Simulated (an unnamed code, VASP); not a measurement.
# BiF3 in two plane-wave programs

Aim: how closely do two programs agree when they are given the same cell, functional and k mesh?

Calculated with the unnamed code; plane waves, with VASP 6.6.1 beside it; single point at LDA.

## Step 1: Starting point

Symmetry: Fm-3m, No. 225, cubic system. The conventional cell has a = 5.783 Å, b = 5.783 Å, c = 5.783 Å, α = 90.00°, β = 90.00°, γ = 90.00°. Nearest to Bi lie 8 F at 2.50 Å. F has 4 F at 2.50 Å and 4 Bi at 2.50 Å nearest. Nearest to F lie 8 F at 2.50 Å. Farther neighbours and most contacts between anions are not listed.

Coordinates:

```cif
data_structure
_symmetry_space_group_name_H-M 'P 1'
_symmetry_Int_Tables_number 1
_cell_length_a 4.0893
_cell_length_b 4.0893
_cell_length_c 4.0893
_cell_angle_alpha 60.000
_cell_angle_beta 60.000
_cell_angle_gamma 60.000
_cell_volume 48.36
loop_
_atom_site_label
_atom_site_type_symbol
_atom_site_fract_x
_atom_site_fract_y
_atom_site_fract_z
_atom_site_occupancy
Bi1 Bi 0.00000 0.00000 0.00000 1
F2 F 0.75000 0.75000 0.75000 1
F3 F 0.25000 0.25000 0.25000 1
F4 F 0.50000 0.50000 0.50000 1
```

## Step 2: VASP: single point, LDA

A single point gives forces, pressure and levels at one fixed geometry, so differences don't come from the geometry; what else differs is listed under the comparison.

Lines of VASP's logs that name or quote its potential files are left out.

Contents of INCAR:

```
SYSTEM = BiF3
PREC = Accurate
ENCUT = 520
EDIFF = 1E-07
NELM = 100
ISMEAR = 0
SIGMA = 0.01
LREAL = .FALSE.
ALGO = Normal
GGA = CA
NBANDS = 24
LORBIT = 11
LWAVE = .FALSE.
LCHARG = .FALSE.
KPAR = 2
```

Contents of POSCAR:

```
BiF3
1.0
    0.0000000000      2.8916000000      2.8916000000
    2.8916000000      0.0000000000      2.8916000000
    2.8916000000      2.8916000000      0.0000000000
Bi F
1 3
Direct
    0.0000000000      0.0000000000      0.0000000000
    0.7500000000      0.7500000000      0.7500000000
    0.2500000000      0.2500000000      0.2500000000
    0.5000000000      0.5000000000      0.5000000000
```

Contents of KPOINTS:

```
Automatic mesh
0
Gamma
6 6 6
0 0 0
```

PAW data sets: Bi_d and F (PBE family, release 64).

The run is started by

```bash
$ mpirun -np 2 vasp_std
```

Numbers of over 12 decimals in the logs are rounded to 6 here.

What it wrote:

```text
[banner, memory and clock lines left out]
running    2 mpi-ranks, on    1 nodes
 distrk:  each k-point on    1 cores,    2 groups
 distr:  one band on    1 cores,    1 groups

 POSCAR found type information on POSCAR BiF
 POSCAR found :  2 types and       4 ions
|                                                                             |
|               ----> ADVICE to this user running VASP <----                  |
|                                                                             |
|     You enforced a specific xc type in the INCAR file but a different       |
|     [... a line on the potential file left out ...]
|     I HOPE YOU KNOW WHAT YOU ARE DOING!                                     |
|                                                                             |

 LDA part: xc-table for (Slater(with rela. corr.)+CA(PZ))
 , standard interpolation
 POSCAR, INCAR and KPOINTS ok, starting setup
 FFT: planning ... GRIDC
 FFT: planning ... GRID_SOFT
 FFT: planning ... GRID
 WAVECAR not read
 entering main loop
       N       E                     dE             d eps       ncg     rms          rms(c)
DAV:   1     0.399367923618E+03    0.39937E+03   -0.19884E+04   768   0.184E+03
DAV:   2     0.115579330141E+02   -0.38781E+03   -0.36952E+03   864   0.522E+02
DAV:   3    -0.227309982618E+02   -0.34289E+02   -0.34121E+02   840   0.155E+02
DAV:   4    -0.236319118237E+02   -0.90091E+00   -0.90028E+00   936   0.264E+01
DAV:   5    -0.236599727856E+02   -0.28061E-01   -0.28060E-01   992   0.458E+00    0.871E+00
DAV:   6    -0.209073281859E+02    0.27526E+01   -0.77868E+00  1040   0.284E+01    0.323E+00
DAV:   7    -0.207886234598E+02    0.11870E+00   -0.63403E-01   912   0.650E+00    0.182E+00
DAV:   8    -0.207164576639E+02    0.72166E-01   -0.16150E-01   968   0.536E+00    0.342E-01
DAV:   9    -0.207160441795E+02    0.41348E-03   -0.21860E-02  1000   0.113E+00    0.130E-01
DAV:  10    -0.207158949027E+02    0.14928E-03   -0.12261E-03   904   0.447E-01    0.714E-02
DAV:  11    -0.207159003963E+02   -0.54937E-05   -0.38436E-04   968   0.359E-01    0.279E-02
DAV:  12    -0.207158894806E+02    0.10916E-04   -0.15145E-04   880   0.193E-01    0.123E-02
DAV:  13    -0.207158866989E+02    0.27816E-05   -0.21645E-05   984   0.401E-02    0.251E-03
DAV:  14    -0.207158866877E+02    0.11225E-07   -0.15998E-06  1016   0.155E-02    0.875E-04
DAV:  15    -0.207158866886E+02   -0.91586E-09   -0.90051E-08   600   0.289E-03
   1 F= -.20715887E+02 E0= -.20715887E+02  d E =-.237313E-60
```

Hardware: 2 MPI ranks of Intel Xeon 6975P-C (Granite Rapids), shared host.

From OUTCAR (step 2):

```text
ion  position               nearest neighbor table
   1  0.000  0.000  0.000-   2 2.50   2 2.50   2 2.50   3 2.50   3 2.50   3 2.50   3 2.50   2 2.50
                             4 2.89   4 2.89   4 2.89   4 2.89   4 2.89   4 2.89
   2  0.750  0.750  0.750-   1 2.50   1 2.50   1 2.50   1 2.50
   3  0.250  0.250  0.250-   1 2.50   1 2.50   1 2.50   1 2.50
   4  0.500  0.500  0.500-   1 2.89   1 2.89   1 2.89   1 2.89   1 2.89   1 2.89

  LATTYP: Found a face centered cubic cell.
 ALAT       =     5.7832000000

 Subroutine GETGRP returns: Found 48 space group operations
 (whereof 48 operations were pure point group operations)

The static configuration has the point symmetry O_h .

 Found     16 irreducible k-points:

   k-points           NKPTS =     16   k-points in BZ     NKDIM =     16   number of bands    NBANDS=     24

   dimension x,y,z NGX =    30 NGY =   30 NGZ =   30
   dimension x,y,z NGXF=    60 NGYF=   60 NGZF=   60

   ENCUT  =  520.0 eV  38.22 Ry    6.18 a.u.   7.60  7.60  7.60*2*pi/ulx,y,z

   NELECT =      36.0000    total number of electrons

 k-points in reciprocal lattice and weights: Automatic mesh
   0.00000000  0.00000000  0.00000000       0.005
   0.16666667  0.00000000  0.00000000       0.037
   0.33333333  0.00000000  0.00000000       0.037
   0.50000000  0.00000000  0.00000000       0.019
   0.16666667  0.16666667  0.00000000       0.028
   0.33333333  0.16666667  0.00000000       0.111
   0.50000000  0.16666667  0.00000000       0.111
  -0.33333333  0.16666667  0.00000000       0.111
  -0.16666667  0.16666667  0.00000000       0.056
[...]
-0.33333333  0.33333333  0.16666667       0.111
  -0.33333333  0.50000000  0.16666667       0.056

 average (electrostatic) potential at core
       1-105.6879       2 -73.3166       3 -73.3166       4 -71.4049

 E-fermi :   3.9555

 k-point     1 :       0.0000    0.0000    0.0000
  band No.  band energies     occupation
    ...
     14       1.0194      2.00000
     15       1.0194      2.00000
     16       2.7270      2.00000
     17       2.7270      2.00000
     18       2.7270      2.00000
     19       9.6315      0.00000
     20       9.6315      0.00000
     21       9.6315      0.00000
     22      17.3482      0.00000
     23      17.3482      0.00000
    ...

 k-point     2 :       0.1667    0.0000    0.0000
  band No.  band energies     occupation
    ...
     14       0.9106      2.00000
     15       1.5030      2.00000
     16       2.9644      2.00000
     17       2.9644      2.00000
     18       3.3769      2.00000
     19       9.0695      0.00000
     20       9.5522      0.00000
     21       9.5522      0.00000
     22      17.8378      0.00000
     23      17.8378      0.00000
    ...

 k-point     3 :       0.3333    0.0000    0.0000
  band No.  band energies     occupation
    ...
     14       0.6640      2.00000
     15       2.4192      2.00000
     16       3.3741      2.00000
     17       3.3741      2.00000
     18       3.6172      2.00000
     19       8.5022      0.00000
     20       9.4478      0.00000
     21       9.4478      0.00000
     22      18.8336      0.00000
     23      18.8336      0.00000
    ...

  Total       -3.3593690     -3.3593690     -3.3593690      0.0000000     -0.0000000     -0.0000000
  in kB     -111.3072992   -111.3072992   -111.3072992      0.0000000     -0.0000000     -0.0000000
  external PRESSURE =    -111.3072992 kB  Pullay stress =       0.0000000 kB

  energy-cutoff  :      520.00
  volume of cell :       48.36
      direct lattice vectors                 reciprocal lattice vectors
     0.000000000  2.891600000  2.891600000    -0.172914649  0.172914649  0.172914649
     2.891600000  0.000000000  2.891600000     0.172914649 -0.172914649  0.172914649
     2.891600000  2.891600000  0.000000000     0.172914649  0.172914649 -0.172914649

 POSITION                                       TOTAL-FORCE (eV/Angst)
 -----------------------------------------------------------------------------------
      0.00000      0.00000      0.00000         0.000000     -0.000000     -0.000000
      4.33740      4.33740      4.33740        -0.000000      0.000000      0.000000
      1.44580      1.44580      1.44580         0.000000     -0.000000     -0.000000
      2.89160      2.89160      2.89160         0.000000     -0.000000     -0.000000
 -----------------------------------------------------------------------------------
    total drift:                                0.000000     -0.000000      0.000000

  FREE ENERGIE OF THE ION-ELECTRON SYSTEM (eV)
  ---------------------------------------------------
  free  energy   TOTEN  =       -20.7158866886 eV

  energy  without entropy=      -20.7158866886  energy(sigma->0) =      -20.71588669

 total charge
# of ion       s       p       d       tot
------------------------------------------
    1        1.701   0.544   9.989  12.234
    2        1.738   4.300   0.000   6.038
    3        1.738   4.300   0.000   6.038
    4        1.732   4.294   0.000   6.026
--------------------------------------------------
tot          6.908  13.438   9.989  30.335

[... 3 further parts left out ...]
```

The run ends at a pressure of -11.13 GPa.

## Step 3: unnamed code: single point, LDA

The unnamed code runs on its default PAW (the set named soft_2) files.

The same cell, functional (in two slightly different forms), mesh and smearing now go to the unnamed code, which takes its cutoff from its data sets.

Contents of input.yaml:

```yaml
crystal:
  lattice:
    - [0.0, 2.8916, 2.8916]
    - [2.8916, 0.0, 2.8916]
    - [2.8916, 2.8916, 0.0]
  atoms:
    - { symbol: Bi, position: [0.0, 0.0, 0.0] }
    - { symbol: F, position: [0.75, 0.75, 0.75] }
    - { symbol: F, position: [0.25, 0.25, 0.25] }
    - { symbol: F, position: [0.5, 0.5, 0.5] }
hamiltonian:
  xc: lda
  pseudopotentials: { kind: paw }
kpoints:
  mp_grid: { grid: [6, 6, 6] }
scf:
  occupations: { method: gaussian, width: 0.01 }
  n_extra_bands: 5
output:
  forces: true
  stress: true
  eigenvalues: true
  write_density: true
  write_potential: true
  elf: true
  volumetric_format: npy
```

The run is started by

```bash
$ dft run input.yaml --threads 2 --pin off --max-ram 4608MiB --backend cpu --events-out ev --progress --plain --runs-dir out
```

What it wrote:

```text
scf.n_extra_bands = 5 over 18 filled bands (N_el = 36.0): the run solves 23 bands
Engine: dft, aarch64-unknown-linux-gnu
Pseudopotentials: kind: paw
Pseudopotential: Bi, paw, valence charge 15, recommended cutoff 420 eV (normal), Bi.paw
Pseudopotential: F, paw, valence charge 7, recommended cutoff 420 eV (normal), F.paw
Functional definition: SPW92
  exchange = slater_x
  correlation = pw_c
Crystal: 4 atoms, lattice volume = 48.355 Å³
Basis set: ecut = 420 eV, 941 PW (Γ)
Bands: 23, of which v1, the nominal top of the filled ones, is band 18 counted from 1 (17 counted from 0)
Symmetry: 48 space group operations
Space group: Fm-3m (ITA 225), of the structure as read, at distance tolerance 3.6e-5 Å
k-points: 16 of 216
Non-local potential: Bi, projectors of the file, l = 0: 2, l = 1: 2, l = 2: 2, l = 3: 2
Non-local potential: F, projectors of the file, l = 0: 2, l = 1: 2, l = 2: 1
PAW form: soft (Blöchl's): semilocal exchange-correlation on the pseudo side does not see the compensation charge
PAW frozen core: Bi, regenerated for the run's functional, and the local potential with it (the file was generated under x = pbe(κ = 0.804, μ = 0.219515), c = pbe(β = 0.066725))
PAW frozen core: F, regenerated for the run's functional, and the local potential with it (the file was generated under x = pbe(κ = 0.804, μ = 0.219515), c = pbe(β = 0.066725))
PAW one-centre angular grid: Bi, 590 points (default); XC on 64 Gauss nodes
PAW one-centre angular grid: F, 110 points (default); XC on 64 Gauss nodes
Initial density: superposition of atomic densities (neutral atoms: chi_scale 0, normalization atom), corrected by the library's trained network
Initial wavefunctions: pseudopotential atomic-orbital guess
Functional: x = slater, c = lda
SCF iter   1: F=—  HF=-14467.723201 eV  |F-HF|=—  |Δ(HF+E_count)|=         —  Δρ=2.43e-2  dr2=2.13e-1  ethr=1.77e-3  ⟨swp⟩=6.9  Hψ=1702  notcnv=0
preconditioner: auto → none  [insulator: Δε(μ)=3.621 eV  Ē_g=19.884 eV  σ=0.010 eV  W_gap=1.00  n_scr=14 (ndim 8)  ℏωp=32.0 eV  f_vac=0.000  D(μ)=0.00/eV (n_scr^D=0)  ε∞_Penn≈3.6]
SCF iter   2: F=—  HF=-14467.670013 eV  |F-HF|=—  |Δ(HF+E_count)|=   5.32e-2  Δρ=4.69e-3  dr2=1.32e-2  ethr=5.91e-4  ⟨swp⟩=2.8  Hψ=719  notcnv=0  defer=15
SCF iter   3: F=—  HF=-14467.666213 eV  |F-HF|=—  |Δ(HF+E_count)|=   3.80e-3  Δρ=1.44e-3  dr2=1.12e-3  ethr=3.67e-5  ⟨swp⟩=2.9  Hψ=490  notcnv=0  defer=16
SCF iter   4: F=—  HF=-14467.665808 eV  |F-HF|=—  |Δ(HF+E_count)|=   4.05e-4  Δρ=1.21e-4  dr2=2.66e-6  ethr=3.12e-6  ⟨swp⟩=2.4  Hψ=533  notcnv=0  defer=16
SCF iter   5: F=—  HF=-14467.665817 eV  |F-HF|=—  |Δ(HF+E_count)|=   8.94e-6  Δρ=3.46e-5  dr2=1.71e-7  ethr=7.39e-9  ⟨swp⟩=2.1  Hψ=639  notcnv=0  defer=16
SCF iter   6: F=-14467.665817 eV  HF=-14467.665817 eV  |F-HF|=8.51e-10  |Δ(HF+E_count)|=   8.22e-8  Δρ=4.22e-6  dr2=2.87e-9  ethr=2.78e-10  ⟨swp⟩=13.2  Hψ=2735  notcnv=0
SCF 1 converged in 6 iterations: F = -14467.665817 eV  dr2 = 2.87e-9
  greatest PAW one-centre occupation: 0.991 electrons in one spin orbital (limit 2), on the Bi atom at site 0 (counted from 0), in its partial waves of l = 2
SCF converged after 6 iterations
Free energy (F): -14467.665817 eV
Harris-Foulkes:  -14467.665817 eV  (|F-HF|=8.51e-10)
Internal energy: -14467.665817 eV  (E = F + TS)
E sigma→0 (E₀):  -14467.665817 eV
Fermi energy:    9.820053 eV
--- Per-component energies (eV) ---
  E_band       = -110.856689
  E_kinetic    = 912.719621
  E_local      = -2560.622453  (includes V_loc(G=0)·N_el)
  E_nonlocal   = 795.572414
  E_hartree    = 839.506499
  E_xc         = -385.038047
  E_vxc        = -447.999495  (∫ρ·V_xc dr)
  E_paw        = -10913.935963  (= ΣΔE_a)
  E_vpaw       = -489.544963  (= ΣTr[D̂ρ^β])
  E_aug_tail   = 0.005439  (compensation charges beyond the density's cutoff)
  E_ewald      = -3156.208197
  E_core_change = 0.334870  (= ΣΔE_core)
  E_smearing   = -0.000000  (= −TS)
  E_closure    = 0.000000  (closes the sum)
  Σ components = -14467.665817   (vs F -14467.665817, Δ=0.00e0)
--- Forces (eV/Å), atoms counted from 1 ---
  atom   1  Bi    -0.00000000     0.00000000    -0.00000000
  atom   2  F      0.00000000    -0.00000000     0.00000000
  atom   3  F      0.00000000    -0.00000000    -0.00000000
  atom   4  F      0.00000000    -0.00000000    -0.00000000
  max |Σ_I F_I| component: 2.78e-17 eV/Å
--- Stress (GPa, compression-positive) ---
      -11.160648      -0.000000      -0.000000
        0.000000     -11.160648      -0.000000
       -0.000000      -0.000000     -11.160648
  P = ⅓ Tr σ = -11.1606 GPa (-111.606 kbar)
--- Band table (eV; the first three rows and the last of 16) ---
  k-point 0: bands = [... 14 lower, 5.0353, 6.7460, 6.7460, 6.7460, 13.6278, 13.6278, 13.6278, 21.3840, ... 1 higher]
  k-point 1: bands = [... 14 lower, 5.5157, 6.9830, 6.9830, 7.3923, 13.0685, 13.5494, 13.5494, 21.8690, ... 1 higher]
  k-point 2: bands = [... 14 lower, 6.4232, 7.3918, 7.3918, 7.6297, 12.5051, 13.4457, 13.4457, 22.8559, ... 1 higher]
  k-point 15: bands = [... 14 lower, 6.0840, 7.1006, 7.6135, 7.8547, 12.8304, 13.8428, 14.1967, 21.2260, ... 1 higher]
```

The job ended after 1.6 s (2 threads of Arm Neoverse N1, shared host; peak memory 0.29 GiB).

The run ends at a pressure of -11.16 GPa.

## Step 4: Differences

Known differences besides the potentials themselves: the two LDA forms differ slightly; the cutoff is 420 eV in the unnamed code and 520 eV in VASP; the unnamed code makes its cores anew for this functional, VASP keeps those of its PBE data sets; VASP's log shows a relativistic correction to its local exchange, the unnamed code's none. Total energies have different zeros and are not compared.

Both answers:

```tsv
quantity	unnamed code	VASP	difference
pressure (GPa)	-11.16	-11.13	-0.03
pressure without the unnamed code's Pulay correction (GPa)	-12.26	-11.13	-1.13
gap on the k mesh (eV)	3.931	3.938	-0.007
```

A gap on the mesh is an upper bound, since the band edges may lie between its points; neither run holds spin-orbit coupling, which can move the band edges of a compound of Bi. The unnamed code's pressure holds a Pulay correction of 1.10 GPa; VASP's holds none.

## Step 5: Summary of results

```json
{"difference in gap on the k mesh (single point, LDA)": "-0.0073 eV"}
```

In words: The difference in gap on the k mesh is -0.0073 eV (single point, LDA), within the 0.08 eV picked in this series as the mark of a large difference. Such differences can come from data sets, numerical settings and the points named under the comparisons, not from the functional's error against experiment.

[Lines on the potential files, build, host, timing and source positions are cut from VASP's logs without a mark.]

[Logs are printed without paths, hosts, clocks, repeated set-up lines and the standing remarks that a program may print on its own settings, such as how far it seeks lower states.]

[Hosts, paths, dates, database ids (printed as entryN), source tags and the programs' standing remarks are cut or masked in the printed files.]
